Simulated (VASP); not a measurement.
# RuS: structure and properties in VASP

Aim: relax RuS, then compute properties on the relaxed cell. The steps: rough relaxation of the start cell, full relaxation (TPSS), density, ELF and potential (TPSS), band structure (TPSS), total and projected DOS (TPSS), vibrations at Γ (TPSS), band structure (TPSS + SOC), band structure (r2SCAN) and band structure (TPSS), changed input. The cell is invented: it takes the structure of COD entry 9008781, ZrS (space group 225 there), with some of its atoms replaced by other elements, volume scaled by an estimate. It may not be a known or stable phase.

Program: VASP 6.6.1. Level of theory: TPSS, no spin polarisation; plane waves and PAW (Ru_pv, S), in the first sound run; inputs show where later runs differ. Results are calculated unless marked as measured.

Report form: the programs' logs are mostly left out.

## 1. Starting point

Before any relaxation, the start is as follows. The structure is cubic, space group Fm-3m (No. 225). Conventional cell: a = 4.988 Å, b = 4.988 Å, c = 4.988 Å, α = 90.00°, β = 90.00°, γ = 90.00°. Ru has 6 S at 2.49 Å nearest. S has 6 Ru at 2.49 Å nearest. It derives from ZrS. it takes the structure of COD entry 9008781, ZrS (space group 225 there), with some of its atoms replaced by other elements, volume scaled by an estimate. Farther neighbours and most contacts between anions are not listed.

## 2. Rough relaxation of the start cell

The start is only an estimate, so a cheap relaxation brings it near a minimum before any careful run. TPSS is an older meta-GGA.

INCAR reads:

```
SYSTEM = RuS
PREC = Normal
ENCUT = 400
EDIFF = 1E-05
NELM = 60
ISMEAR = -1
SIGMA = 0.05
LREAL = .FALSE.
ALGO = Normal
METAGGA = TPSS
LASPH = .TRUE.
NBANDS = 16
LORBIT = 11
LWAVE = .FALSE.
LCHARG = .FALSE.
IBRION = 2
NSW = 40
ISIF = 3
EDIFFG = -0.04
```

POSCAR reads:

```
RuS
1.0
    0.0000000000      2.4940180000      2.4940180000
    2.4940180000      0.0000000000      2.4940180000
    2.4940180000      2.4940180000      0.0000000000
Ru S
1 1
Direct
    0.0000000000      0.0000000000      0.0000000000
    0.5000000000      0.5000000000      0.5000000000
```

KPOINTS reads:

```
Automatic mesh
0
Gamma
6 6 6
0 0 0
```

PAW data sets: Ru_pv and S (PBE family, release 64).

The run is started by

```sh
mpirun -np 1 vasp_std
```

The job ended after 83 s (1 MPI rank of AMD EPYC 7R43, shared host; peak memory 0.09 GiB).

This run has no spin polarisation, although Ru can carry a moment. The k-mesh is coarse for a metal. This relaxation is a rough one on cheap settings, only to bring the start near its minimum. The PAW data sets were made with PBE, which is usual practice but a small mismatch for other functionals. The run keeps the 48 symmetry operations of its start, so it cannot find a distortion of lower symmetry.

The steps of the relaxation:

```tsv
step	energy less that of the first step (eV)	largest force (eV/Å)	pressure (GPa)	volume (Å³)
1	0.0000	0.0000	-7.36	31.03
2	0.0138	0.0000	10.83	27.93
3	-0.0372	0.0000	-0.05	29.53
```

```tsv
conventional cell, symmetrised	before	after	change
a (Å)	4.988	4.907	-1.6 %
b (Å)	4.988	4.907	-1.6 %
c (Å)	4.988	4.907	-1.6 %
volume (Å³/atom)	15.51	14.77	-4.8 %
```

Final coordinates:

```xyz
2
Lattice="0.0000 2.4534 2.4534 2.4534 0.0000 2.4534 2.4534 2.4534 0.0000" Properties=species:S:1:pos:R:3 pbc="T T T"
Ru    0.0000    0.0000    0.0000
S     2.4534    2.4534    2.4534
```

This step gave:

| Quantity | Value |
| --- | --- |
| electrons | 20 |
| bands | 16 |
| irreducible k-points | 16 |
| symmetry operations | 48 |
| free energy (TOTEN) | -26.31 eV |
| energy at zero smearing | -26.30 eV |
| Fermi energy | 10.23 eV |
| pressure | -0.04528 GPa |
| metallic | yes |
| SCF cycles over all ionic steps | 28 |

It ends with forces that vanish by symmetry and a pressure of -0.05 GPa.

## 3. Full relaxation (TPSS)

Properties are meant for the cell that this level of theory prefers, so cell and atoms are relaxed first (ISIF = 3) until forces and stress are small; EDIFFG sets the threshold.

INCAR reads:

```
SYSTEM = RuS
PREC = Accurate
ENCUT = 400
EDIFF = 1E-06
NELM = 100
ISMEAR = -1
SIGMA = 0.05
LREAL = .FALSE.
ALGO = Normal
METAGGA = TPSS
LASPH = .TRUE.
NBANDS = 16
LORBIT = 11
LWAVE = .FALSE.
LCHARG = .FALSE.
IBRION = 2
NSW = 60
ISIF = 3
EDIFFG = -0.01
```

POSCAR reads:

```
RuS
1.0
    0.0000000000      2.4533534068      2.4533534068
    2.4533534068      0.0000000000      2.4533534068
    2.4533534068      2.4533534068      0.0000000000
Ru S
1 1
Direct
    0.0000000000      0.0000000000      0.0000000000
    0.5000000000      0.5000000000      0.5000000000
```

KPOINTS reads:

```
Automatic mesh
0
Gamma
7 7 7
0 0 0
```

The run is started by

```sh
mpirun -np 1 vasp_std
```

Wall time 2.5 min (1 MPI rank); peak memory 0.11 GiB.

Relaxation path:

```tsv
step	energy less that of the first step (eV)	largest force (eV/Å)	pressure (GPa)	volume (Å³)
1	0.0000	0.0000	-0.50	29.53
2	0.0001	0.0000	0.65	29.34
3	-0.0001	0.0000	0.01	29.44
```

```tsv
conventional cell, symmetrised	before	after	change
a (Å)	4.907	4.902	-0.1 %
b (Å)	4.907	4.902	-0.1 %
c (Å)	4.907	4.902	-0.1 %
volume (Å³/atom)	14.77	14.72	-0.3 %
```

Final coordinates:

```cif
data_structure
_symmetry_space_group_name_H-M 'P 1'
_symmetry_Int_Tables_number 1
_cell_length_a 3.4660
_cell_length_b 3.4660
_cell_length_c 3.4660
_cell_angle_alpha 60.000
_cell_angle_beta 60.000
_cell_angle_gamma 60.000
_cell_volume 29.44
loop_
_atom_site_label
_atom_site_type_symbol
_atom_site_fract_x
_atom_site_fract_y
_atom_site_fract_z
_atom_site_occupancy
Ru1 Ru 0.00000 0.00000 0.00000 1
S2 S 0.50000 0.50000 0.50000 1
```

This step gave:

| Item | Value |
| --- | --- |
| irreducible k-points | 20 |
| free energy (TOTEN) | -26.33 eV |
| energy at zero smearing | -26.31 eV |
| Fermi energy | 10.22 eV |
| pressure | 0.009484 GPa |
| SCF cycles over all ionic steps | 31 |

It ends with forces that vanish by symmetry and a pressure of 0.01 GPa.

## 4. Density, ELF and potential (TPSS)

A single point on the relaxed cell gives a clean self-consistent state, with density, ELF and potential written out.

Changes to INCAR since step 3:

```diff
@@ -14,6 +14,5 @@
 LWAVE = .FALSE.
-LCHARG = .FALSE.
-IBRION = 2
-NSW = 60
-ISIF = 3
-EDIFFG = -0.01
+LCHARG = .TRUE.
+ISIF = 2
+LELF = .TRUE.
+LVHAR = .TRUE.
```

POSCAR reads:

```
RuS
1.0
    0.0000000000      2.4508609976      2.4508609976
    2.4508609976      0.0000000000      2.4508609976
    2.4508609976      2.4508609976      0.0000000000
Ru S
1 1
Direct
    0.0000000000      0.0000000000      0.0000000000
    0.5000000000      0.5000000000      0.5000000000
```

KPOINTS is that of step 3.

The run is started by

```sh
mpirun -np 1 vasp_std
```

Wall time 89 s (1 MPI rank); peak memory 0.1 GiB.

Numbers from this step:

```yaml
scf_cycles: 15
pressure: 0.01844 GPa
```

Valence electrons inside each PAW sphere by angular momentum. Sphere charges, by row:

```tsv
atom	s (e)	p (e)	d (e)	tot (e)
Ru1	0.248	6.16	6.132	12.54
S2	1.307	2.356	0	3.663
```

Electrostatic potential energy in the ac plane of the conventional cell at fractional y = 0.000, with atoms of Ru and S within 0.2 Å of it. With pseudopotentials it is smooth inside the atoms' cores, unlike the true potential.

Ten even steps from '_' (-89 eV) to '@' (1 eV), each cell a mean:
```
::--**@@@@++____::##@@##==--
==++%%@@@@%%++==**@@@@@@**==
##%%@@@@@@@@@@%%@@@@@@@@@@##
@@@@@@@@@@@@@@%%@@@@@@@@@@@@
##%%@@@@@@%%****##@@@@@@@@##
..==%%@@%%++----==##@@@@**::
__..##@@##==::::--**%%%%==__
__::##@@##==--::--**@@@@++__
==**@@@@@@**====++%%@@@@%%++
%%@@@@@@@@@@####%%@@@@@@@@@@
%%@@@@@@@@@@@@@@@@@@@@@@@@@@
**##@@@@@@@@####%%@@@@@@%%**
--==##@@@@**::..==%%@@%%++--
::--**%%%%==____..##@@##==::
```
Columns run along a (4.9 Å; values clipped at the 3rd and 97th percentile), rows up along c (4.9 Å), edges of the conventional cell, whose origin can differ from the input's. Atoms in or near the plane, at fractional coordinates: Ru at (0.00, 0.00), Ru at (0.50, 0.50), S at (0.50, 0.00), S at (0.00, 0.50).

Valence density in the ac plane of the conventional cell at fractional y = 0.000, with atoms of Ru and S within 0.2 Å of it. It is the smooth field of the valence electrons, not physical close to the nuclei.

Ten even steps from '_' (0.1 e/Å³) to '@' (7.9 e/Å³), each cell a mean:
```
@@**..____..____..______--%%
==::________......______..--
____________________________
____________________________
..__________......__________
....______::****==..____....
__....____==@@@@**..____..__
__..______--%%@@**..____..__
....______..--==::________..
____________________________
____________________________
....__________..__________..
**==..____........______::**
@@**..____..____....____==@@
```
Columns run along a (4.9 Å), rows up along c (4.9 Å), edges of the conventional cell, whose origin can differ from the input's. Atoms in or near the plane, at fractional coordinates: Ru at (0.00, 0.00), Ru at (0.50, 0.50), S at (0.50, 0.00), S at (0.00, 0.50).

ELF in the ac plane of the conventional cell at fractional y = 0.000, with atoms of Ru and S within 0.2 Å of it. It is the smooth field of the valence electrons, not physical close to the nuclei.

Ten even steps from '_' (0.05) to '@' (0.81), each cell a mean:
```
..==----%%@@##**@@@@++::==::
--==--::**@@@@@@@@%%--::====
::::....--**%%%%##==::..::::
++==--....::----::....::--++
@@@@**--..----::--::..==%%@@
%%@@@@==::====::==--::##@@@@
==%%@@++::--..__::::--%%@@**
**@@@@++::==::..==----%%@@##
@@@@%%--::====--==--::**@@@@
%%##==::..::::::::....--**%%
--::....::--++++==--....::--
::--::..==%%@@@@@@**--..----
::==--::##@@@@%%@@@@==::====
__::::--%%@@**==%%@@++::--..
```
Columns run along a (4.9 Å), rows up along c (4.9 Å), edges of the conventional cell, whose origin can differ from the input's. Atoms in or near the plane, at fractional coordinates: Ru at (0.00, 0.00), Ru at (0.50, 0.50), S at (0.50, 0.00), S at (0.00, 0.50).

In this run the pressure is 0.02 GPa, small enough to go on.

## 5. Band structure (TPSS)

Levels along the symmetry lines show where the bands peak and cross; KPOINTS_OPT computes them in the converged potential.

Changes to INCAR since step 4:

```diff
@@ -11,8 +11,5 @@
 LASPH = .TRUE.
-NBANDS = 16
+NBANDS = 22
 LORBIT = 11
 LWAVE = .FALSE.
-LCHARG = .TRUE.
-ISIF = 2
-LELF = .TRUE.
-LVHAR = .TRUE.
+LCHARG = .FALSE.
```

POSCAR is that of step 4.

KPOINTS is that of step 4.

KPOINTS_OPT reads:

```
Line mode
16
Line-mode
Reciprocal
  0.00000000   0.00000000   0.00000000 GAMMA
  0.50000000   0.00000000   0.50000000 X

  0.50000000   0.00000000   0.50000000 X
  0.50000000   0.25000000   0.75000000 W

  0.50000000   0.25000000   0.75000000 W
  0.37500000   0.37500000   0.75000000 K

  0.37500000   0.37500000   0.75000000 K
  0.00000000   0.00000000   0.00000000 GAMMA

  0.00000000   0.00000000   0.00000000 GAMMA
  0.50000000   0.50000000   0.50000000 L

  0.50000000   0.50000000   0.50000000 L
  0.62500000   0.25000000   0.62500000 U

  0.62500000   0.25000000   0.62500000 U
  0.50000000   0.25000000   0.75000000 W

  0.50000000   0.25000000   0.75000000 W
  0.50000000   0.50000000   0.50000000 L

  0.50000000   0.50000000   0.50000000 L
  0.37500000   0.37500000   0.75000000 K

  0.62500000   0.25000000   0.62500000 U
  0.50000000   0.00000000   0.50000000 X
```

The run is started by

```sh
mpirun -np 1 vasp_std
```

It took 4.6 min on 1 MPI rank; peak memory 0.12 GiB.

Spin-orbit coupling is off here; it would split degenerate levels.

Numbers from this step:

* bands: 22
* pressure: 0.01291 GPa

The electronic bands at the labelled points (eV, zero at the Fermi level; # counts the bands kept):

```tsv
point	#3	#4	#5	#6	#7	#8	#9
Γ	-2.46	-2.12	-2.12	-2.06	-2.06	-2.06	4.43
0.47 of the way	-3.67	-3.21	-1.78	-0.13	-0.13	1.19	7.82
X	-3.65	-3.65	-1.33	-0.19	-0.19	1.06	3.56
0.47 of the way	-4.85	-2.34	-0.40	-0.24	-0.19	0.93	4.86
W	-5.80	-0.85	-0.85	-0.19	0.40	0.53	7.98
0.47 of the way	-5.29	-1.51	-0.54	-0.10	0.64	0.69	6.70
K	-4.94	-1.99	-0.49	0.02	0.76	1.11	5.62
0.47 of the way	-4.93	-1.64	-0.95	-0.11	0.11	3.63	6.25
Γ	-2.46	-2.12	-2.12	-2.06	-2.06	-2.06	4.43
0.47 of the way	-4.66	-1.75	-1.75	-1.06	1.38	1.38	6.09
L	-5.74	-0.68	-0.68	0.11	3.55	4.31	4.31
0.47 of the way	-5.53	-1.03	-0.68	-0.09	2.31	3.10	5.26
U	-4.94	-1.99	-0.49	0.02	0.76	1.11	5.62
0.47 of the way	-5.21	-1.61	-0.53	-0.07	0.69	0.74	6.48
W	-5.80	-0.85	-0.85	-0.19	0.40	0.53	7.98
0.47 of the way	-5.47	-1.00	-0.85	-0.13	1.83	2.18	6.23
L	-5.74	-0.68	-0.68	0.11	3.55	4.31	4.31
0.53 of the way	-5.47	-1.12	-0.67	-0.11	2.01	2.85	5.49
K	-4.94	-1.99	-0.49	0.02	0.76	1.11	5.62
jump to U	-4.94	-1.99	-0.49	0.02	0.76	1.11	5.62
0.47 of the way	-4.24	-2.84	-0.41	-0.28	-0.12	0.98	4.34
X	-3.65	-3.65	-1.33	-0.19	-0.19	1.06	3.56
```

Of the projections kept (Ru, S), the largest for each band there; the rest of the weight can lie on other orbitals:

```tsv
point	#3	#4	#5	#6	#7	#8	#9
Γ	Ru 1.00	Ru 1.00	Ru 1.00	S 0.96	S 0.96	S 0.96	S 0.59
X	S 0.88	S 0.88	Ru 1.00	Ru 1.00	Ru 1.00	Ru 0.93	Ru 0.84
W	S 0.54	Ru 0.85	Ru 0.85	Ru 1.00	Ru 0.95	Ru 0.92	Ru 0.61
K	S 0.54	Ru 0.86	Ru 1.00	Ru 0.93	Ru 0.93	Ru 0.80	Ru 0.78
Γ	Ru 1.00	Ru 1.00	Ru 1.00	S 0.96	S 0.96	S 0.96	S 0.59
L	Ru 0.56	Ru 0.99	Ru 0.99	Ru 0.91	Ru 0.55	Ru 0.64	Ru 0.64
```

There is no gap at this level.

## 6. Total and projected DOS (TPSS)

A density of states needs more k-points than a total energy; ISMEAR = -5 takes tetrahedra, and LORBIT projects the states on the PAW spheres. The mesh is finer than in the run before.

Changes to INCAR since step 5:

```diff
@@ -5,3 +5,3 @@
 NELM = 100
-ISMEAR = -1
+ISMEAR = -5
 SIGMA = 0.05
@@ -15 +15,2 @@
 LCHARG = .FALSE.
+NEDOS = 2001
```

POSCAR is that of step 5.

KPOINTS reads:

```
Automatic mesh
0
Gamma
10 10 10
0 0 0
```

The run is started by

```sh
mpirun -np 1 vasp_std
```

Run time: 2.5 min. Hardware: 1 MPI rank; peak memory 0.12 GiB.

The DOS at the Fermi level is high for the number of transition-metal atoms. It is one value on this mesh and may be a narrow spike; if it stands, a magnetic instability is possible, which a run without spin can't show. With tetrahedra the forces and stress of a metal are not exact derivatives of the energy.

Numbers from this step:

```
irreducible k-points   : 47
free energy (TOTEN)    : -26.32 eV
Fermi energy           : 10.21 eV
pressure               : 0.1321 GPa
DOS at the Fermi level : 5.986 states/eV/cell
```

The density of states has structure finer than the step of the table below, so its rows give means over 0.5 eV, whole bins alone (the curve runs from -12.0 to 7.97 eV). Peaks (eV: height): total -6.74: 1.85, -5.75: 4.53, -5.42: 5.01, -0.72: 6.08, -0.06: 12.6; Ru d -5.42: 1.59, -0.72: 5.08, -0.06: 10.0; S p -6.74: 0.604, -5.75: 1.50, -5.42: 1.70, -0.06: 0.859.

States under -12.0 eV and over 8.0 eV are left out. Density of states against energy, zero at the Fermi level; means over each step; values in states/eV/cell:

```tsv
energy (eV)	total	Ru d	S p
-8.5	0	0	0
-8.0	0.0748	0.00902	0.0221
-7.5	0.498	0.0639	0.151
-7.0	1.33	0.194	0.421
-6.5	1.49	0.193	0.499
-6.0	0.962	0.202	0.320
-5.5	3.60	1.11	1.20
-5.0	1.99	0.608	0.665
-4.5	1.21	0.366	0.400
-4.0	0.645	0.187	0.223
-3.5	0.215	0.0796	0.0640
-3.0	0.259	0.124	0.0482
-2.5	0.627	0.384	0.0623
-2.0	1.12	0.780	0.0709
-1.5	1.65	1.24	0.0844
-1.0	2.42	1.90	0.114
-0.5	2.77	2.23	0.147
0.0	3.98	3.04	0.341
0.5	1.30	0.812	0.161
1.0	1.20	0.760	0.133
1.5	1.06	0.653	0.133
2.0	1.03	0.606	0.145
2.5	0.865	0.478	0.146
3.0	0.761	0.403	0.146
3.5	0.617	0.325	0.145
4.0	0.257	0.105	0.0520
4.5	0.228	0.0253	0.0187
5.0	0.395	0.0316	0.0295
5.5	0.651	0.0529	0.0491
6.0	1.13	0.0916	0.0838
6.5	1.00	0.0806	0.0951
7.0	0.380	0.0374	0.0472
7.5	0.806	0.0724	0.0848
```

The finer mesh and the other smearing move the Fermi level by -0.01 eV from the 7×7×7 run, a small shift, which tests the Fermi level alone. Of the states within 0.3 eV of the Fermi level, the largest shares in the PAW spheres are Ru d 76 % and S p 9 %. The rest lies in smaller channels or between the spheres.

## 7. Vibrations at Γ (TPSS)

Zone-centre modes test whether the atoms sit at a minimum within this cell. IBRION = 6 takes the force constants from differences of forces between displaced cells, so the forces must be tight.

INCAR reads:

```
SYSTEM = RuS
PREC = Accurate
ENCUT = 400
EDIFF = 1E-08
NELM = 100
ISMEAR = 1
SIGMA = 0.2
LREAL = .FALSE.
ALGO = Normal
METAGGA = TPSS
LASPH = .TRUE.
NBANDS = 16
LORBIT = 11
LWAVE = .FALSE.
LCHARG = .FALSE.
IBRION = 6
NFREE = 2
POTIM = 0.015
ISIF = 2
NSW = 1
```

POSCAR is that of step 6.

KPOINTS reads:

```
Automatic mesh
0
Gamma
14 14 14
0 0 0
```

The run is started by

```sh
mpirun -np 1 vasp_std
```

Run time: 27 min. Hardware: 1 MPI rank; peak memory 0.22 GiB.

The last energy, forces, stress and levels in OUTCAR belong to the last displaced cell, not to the cell of POSCAR.

Numbers from this step:

```yaml
bands: 16
irreducible_k_points: 104
pressure_of_the_cell: 0.1605 GPa
largest_force_of_the_cell: 0 eV/Å
```

The modes at Γ (shares of kinetic energy by element, %) (negative means imaginary):

```tsv
mode	frequency (cm⁻¹)	symmetry	Ru %	S %
1	-318.6	T1u	24	76
2	-318.6	T1u	24	76
3	-318.6	T1u	24	76
4	0.0	acoustic	76	24
5	0.0	acoustic	76	24
6	0.0	acoustic	76	24
```

Displacements in mode 2 (-318.6 cm⁻¹), the largest set to 1:
```
Ru1  0.00  0.00 -0.32
S2   0.00  0.00  1.00
```

The three acoustic modes come out at zero, but 3 optical modes are imaginary, so the cell is a saddle point and not a minimum. By the characters of their eigenvectors the optical modes sort into (cm⁻¹) infrared active: T1u 319i.

## 8. Band structure (TPSS + SOC)

This step: TPSS, spin-orbit coupling, no spin polarisation; plane waves and PAW (Ru_pv, S); invented cell (VASP 6.6.1).

Levels along the symmetry lines show where the bands peak and cross; KPOINTS_OPT computes them in the converged potential. Spin-orbit coupling needs spinors and the noncollinear program, where each band holds one electron.

INCAR reads:

```
SYSTEM = RuS
PREC = Accurate
ENCUT = 400
EDIFF = 1E-06
NELM = 100
ISMEAR = -1
SIGMA = 0.05
LREAL = .FALSE.
ALGO = Normal
METAGGA = TPSS
LASPH = .TRUE.
LNONCOLLINEAR = .TRUE.
MAGMOM = 0 0 0 0 0 0
NBANDS = 32
GGA_COMPAT = .FALSE.
LSORBIT = .TRUE.
LMAXMIX = 4
LORBIT = 11
LWAVE = .FALSE.
LCHARG = .FALSE.
```

POSCAR is that of step 7.

KPOINTS reads:

```
Automatic mesh
0
Gamma
6 6 6
0 0 0
```

KPOINTS_OPT is that of step 5.

The run is started by

```sh
mpirun -np 1 vasp_ncl
```

It took 15 min on 1 MPI rank; peak memory 0.18 GiB.

This step gave:

* SCF cycles: 13
* bands: 32
* irreducible k-points: 16
* free energy (TOTEN): -26.46 eV
* energy at zero smearing: -26.45 eV
* Fermi energy: 10.28 eV
* pressure: 0.9550 GPa

On-site spin-orbit energy by atom:

```tsv
atom	on-site spin-orbit energy (eV)
Ru1	-0.304
S2	-0.002
```

Electronic bands along the path, in eV, zero at the Fermi level; # counts the bands kept:

```tsv
point	#9	#10	#11	#12	#13	#14	#15	#16
Γ	-2.13	-2.13	-2.13	-2.13	-2.06	-2.06	-2.06	-2.06
0.47 of the way	-1.83	-1.83	-0.26	-0.26	-0.11	-0.11	1.15	1.15
X	-1.39	-1.39	-0.35	-0.35	-0.16	-0.16	1.03	1.03
0.47 of the way	-0.48	-0.48	-0.37	-0.37	-0.16	-0.16	0.90	0.90
W	-0.87	-0.87	-0.26	-0.26	0.36	0.36	0.50	0.50
0.47 of the way	-0.62	-0.62	-0.16	-0.16	0.60	0.60	0.67	0.67
K	-0.57	-0.57	-0.04	-0.04	0.73	0.73	1.07	1.07
0.47 of the way	-1.01	-1.01	-0.15	-0.15	0.06	0.06	3.58	3.58
Γ	-2.13	-2.13	-2.13	-2.13	-2.06	-2.06	-2.06	-2.06
0.47 of the way	-1.80	-1.80	-1.10	-1.10	1.33	1.33	1.34	1.34
L	-0.74	-0.74	0.07	0.07	3.50	3.50	4.25	4.25
0.47 of the way	-0.75	-0.75	-0.13	-0.13	2.26	2.26	3.05	3.05
U	-0.57	-0.57	-0.04	-0.04	0.73	0.73	1.07	1.07
0.47 of the way	-0.60	-0.60	-0.13	-0.13	0.65	0.65	0.71	0.71
W	-0.87	-0.87	-0.26	-0.26	0.36	0.36	0.50	0.50
0.47 of the way	-0.92	-0.92	-0.17	-0.17	1.77	1.77	2.14	2.14
L	-0.74	-0.74	0.07	0.07	3.50	3.50	4.25	4.25
0.53 of the way	-0.74	-0.74	-0.15	-0.15	1.97	1.97	2.80	2.80
K	-0.57	-0.57	-0.04	-0.04	0.73	0.73	1.07	1.07
jump to U	-0.57	-0.57	-0.04	-0.04	0.73	0.73	1.07	1.07
0.47 of the way	-0.49	-0.49	-0.37	-0.37	-0.13	-0.13	0.95	0.95
X	-1.39	-1.39	-0.35	-0.35	-0.16	-0.16	1.03	1.03
```

Of the projections kept (Ru, S), the largest for each band there; the rest of the weight can lie on other orbitals:

```tsv
point	#9	#10	#11	#12	#13	#14	#15	#16
Γ	Ru 1.00	Ru 1.00	Ru 1.00	Ru 1.00	S 0.96	S 0.96	S 0.96	S 0.96
X	Ru 1.00	Ru 1.00	Ru 1.00	Ru 1.00	Ru 1.00	Ru 1.00	Ru 0.93	Ru 0.93
W	Ru 0.85	Ru 0.85	Ru 0.99	Ru 0.99	Ru 0.95	Ru 0.95	Ru 0.92	Ru 0.92
K	Ru 1.00	Ru 1.00	Ru 0.93	Ru 0.93	Ru 0.93	Ru 0.93	Ru 0.80	Ru 0.80
Γ	Ru 1.00	Ru 1.00	Ru 1.00	Ru 1.00	S 0.96	S 0.96	S 0.96	S 0.96
L	Ru 0.99	Ru 0.99	Ru 0.91	Ru 0.91	Ru 0.55	Ru 0.55	Ru 0.64	Ru 0.64
```

At these settings, which differ from those of the relaxation, the cell is under a pressure of 1.0 GPa. Part of this is the spin-orbit coupling, so a relaxation with it would give a larger cell.

(Part 1 of 2 ends here.)

[Lines on the potential files, build, host, timing and source positions are cut from VASP's logs without a mark.]

[Logs are printed without paths, hosts, clocks, repeated set-up lines and the standing remarks that a program may print on its own settings, such as how far it seeks lower states.]

[Hosts, paths, dates, database ids (printed as entryN), source tags and the programs' standing remarks are cut or masked in the printed files.]

[A measured line is paired with the nearest computed mode of its activity, which favours agreement.]

[In band tables of VASP the shares of atoms and orbitals are scaled to a sum of 1 inside the atoms' spheres.]
